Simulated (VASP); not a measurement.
# Settings for Al₂Pt: phonons at the zone centre

Al₂Pt, Fm-3m (no. 225), 3 atoms in the cell. LDA, zone-centre phonons; PAW potentials Pt, Al (LDA set). VASP 6.6.1.

Wanted: optical modes within 5 cm⁻¹.

Geometry: relaxed with this functional.

POSCAR:
```
Al2Pt
1.0
    0.0000000000      2.9294289941      2.9294289941
    2.9294289941      0.0000000000      2.9294289941
    2.9294289941      2.9294289941      0.0000000000
Pt Al
1 2
Direct
    0.0000000000      0.0000000000      0.0000000000
    0.7500000000      0.7500000000      0.7500000000
    0.2500000000      0.2500000000      0.2500000000
```

The series start from Plane-wave cutoff (eV): 310; k mesh: 12x12x12; Smearing width (eV): 0.2; Precision mode: Accurate; Electronic algorithm: Normal. Each series keeps the choices made before it, and each single choice may use up half of a tolerance.

## Plane-wave cutoff (eV)

| Plane-wave cutoff (eV) | Optical modes, largest deviation (cm⁻¹) | SCF iterations | Time (s) |
|---|---|---|---|
| 190 | 5.6 | 42 | 25 |
| 240 | 0.3 | 42 | 23 |
| 310 | 0.5 | 41 | 28 |
| 360 | 0.3 | 41 | 54 |
| 430 (reference) | 0.0 | 41 | 46 |

## k mesh

| k mesh | Optical modes, largest deviation (cm⁻¹) | SCF iterations | Time (s) |
|---|---|---|---|
| 4x4x4 | 1.0 | 43 | 5.6 |
| 6x6x6 | 1.4 | 42 | 7.0 |
| 8x8x8 | 11.0 | 42 | 11 |
| 12x12x12 | 4.7 | 42 | 23 |
| 16x16x16 (reference) | 0.0 | 42 | 46 |

## Smearing width (eV)

| Smearing width (eV) | Optical modes, largest deviation (cm⁻¹) | SCF iterations | Time (s) |
|---|---|---|---|
| 0.2 | 0.0 | 42 | 46 |
| 0.1 | 2.0 | 42 | 40 |
| 0.05 | 7.8 | 42 | 40 |
| 0.3 | 0.1 | 42 | 36 |

These runs use the 16 × 16 × 16 mesh.

## Precision mode

| Precision mode | Optical modes, largest deviation (cm⁻¹) | SCF iterations | Time (s) |
|---|---|---|---|
| Accurate | 0.0 | 42 | 46 |
| Normal | 0.1 | 42 | 18 |
| Single | 0.2 | 42 | 37 |

## Electronic algorithm

| Electronic algorithm | Optical modes, largest deviation (cm⁻¹) | SCF iterations | Time (s) |
|---|---|---|---|
| Normal | 0.0 | 42 | 18 |
| Fast | 0.6 | 50 | 19 |
| All | 0.1 | 55 | 22 |

## Question

The rows run from the loosest to the tightest (no order: smearing width, precision mode, electronic algorithm). For each series: choose the loosest value from which every tighter one stays within half of the tolerance; where there is no order, keep the first row unless others stay within half of the tolerance and take at least 30 % less time, and then take the fastest.

## Answer

- Plane-wave cutoff (eV): 240
- k mesh: 16x16x16, the tightest run, since the next looser one is off by more than half of the tolerance (convergence isn't shown beyond it)
- Smearing width (eV): 0.2
- Precision mode: Normal
- Electronic algorithm: Normal

## All choices together

| Input | Optical modes, largest deviation (cm⁻¹) | Time (s) |
|---|---|---|
| program defaults, k mesh 4x4x4 (naive) | 2.1 | 2.3 |
| chosen settings | 0.3 | 18 |
| reference settings throughout | 0.0 | 90 |

The chosen settings stay within the tolerance of the reference run, but the reference itself isn't shown to be converged in: k mesh.

Values of the reference run: Optical modes: 243, 243, 243, 304.4, 304.4, 304.4 cm⁻¹.

## The input

INCAR:
```
ALGO = Normal
EDIFF = 1E-7
ENCUT = 240
GGA = CA
IBRION = 6
ISIF = 2
ISMEAR = 1
KPAR = 4
LASPH = T
LCHARG = F
LREAL = F
LWAVE = F
NELM = 120
NFREE = 2
NSW = 1
POTIM = 0.015
PREC = Normal
SIGMA = 0.2
```

KPOINTS:
```
Automatic mesh
0
Gamma
  16 16 16
  0 0 0
```

Commands:
```
cat potpaw_LDA.64/Pt/POTCAR potpaw_LDA.64/Al/POTCAR > POTCAR
mpirun -np 4 vasp_std > vasp.out
```

The naive input happens to agree within the tolerance here, in 2.3 s.

Limits: smearing widths are judged against 0.2 eV, not against zero width; the cell was relaxed beforehand at a higher cutoff and on a dense mesh; whether these settings would do for relaxing it wasn't tried.

The chosen input took VASP 6.6.1 18 s on 4 cores (Intel Xeon Platinum 8488C (Sapphire Rapids)), a shared host.

## An input that fails: cutoff far too low

It runs to its end, but against the unchanged starting input it is off by 17.3 cm⁻¹ in the optical modes.

Changes against the starting input:
```
- ENCUT = 310
+ ENCUT = 130
```
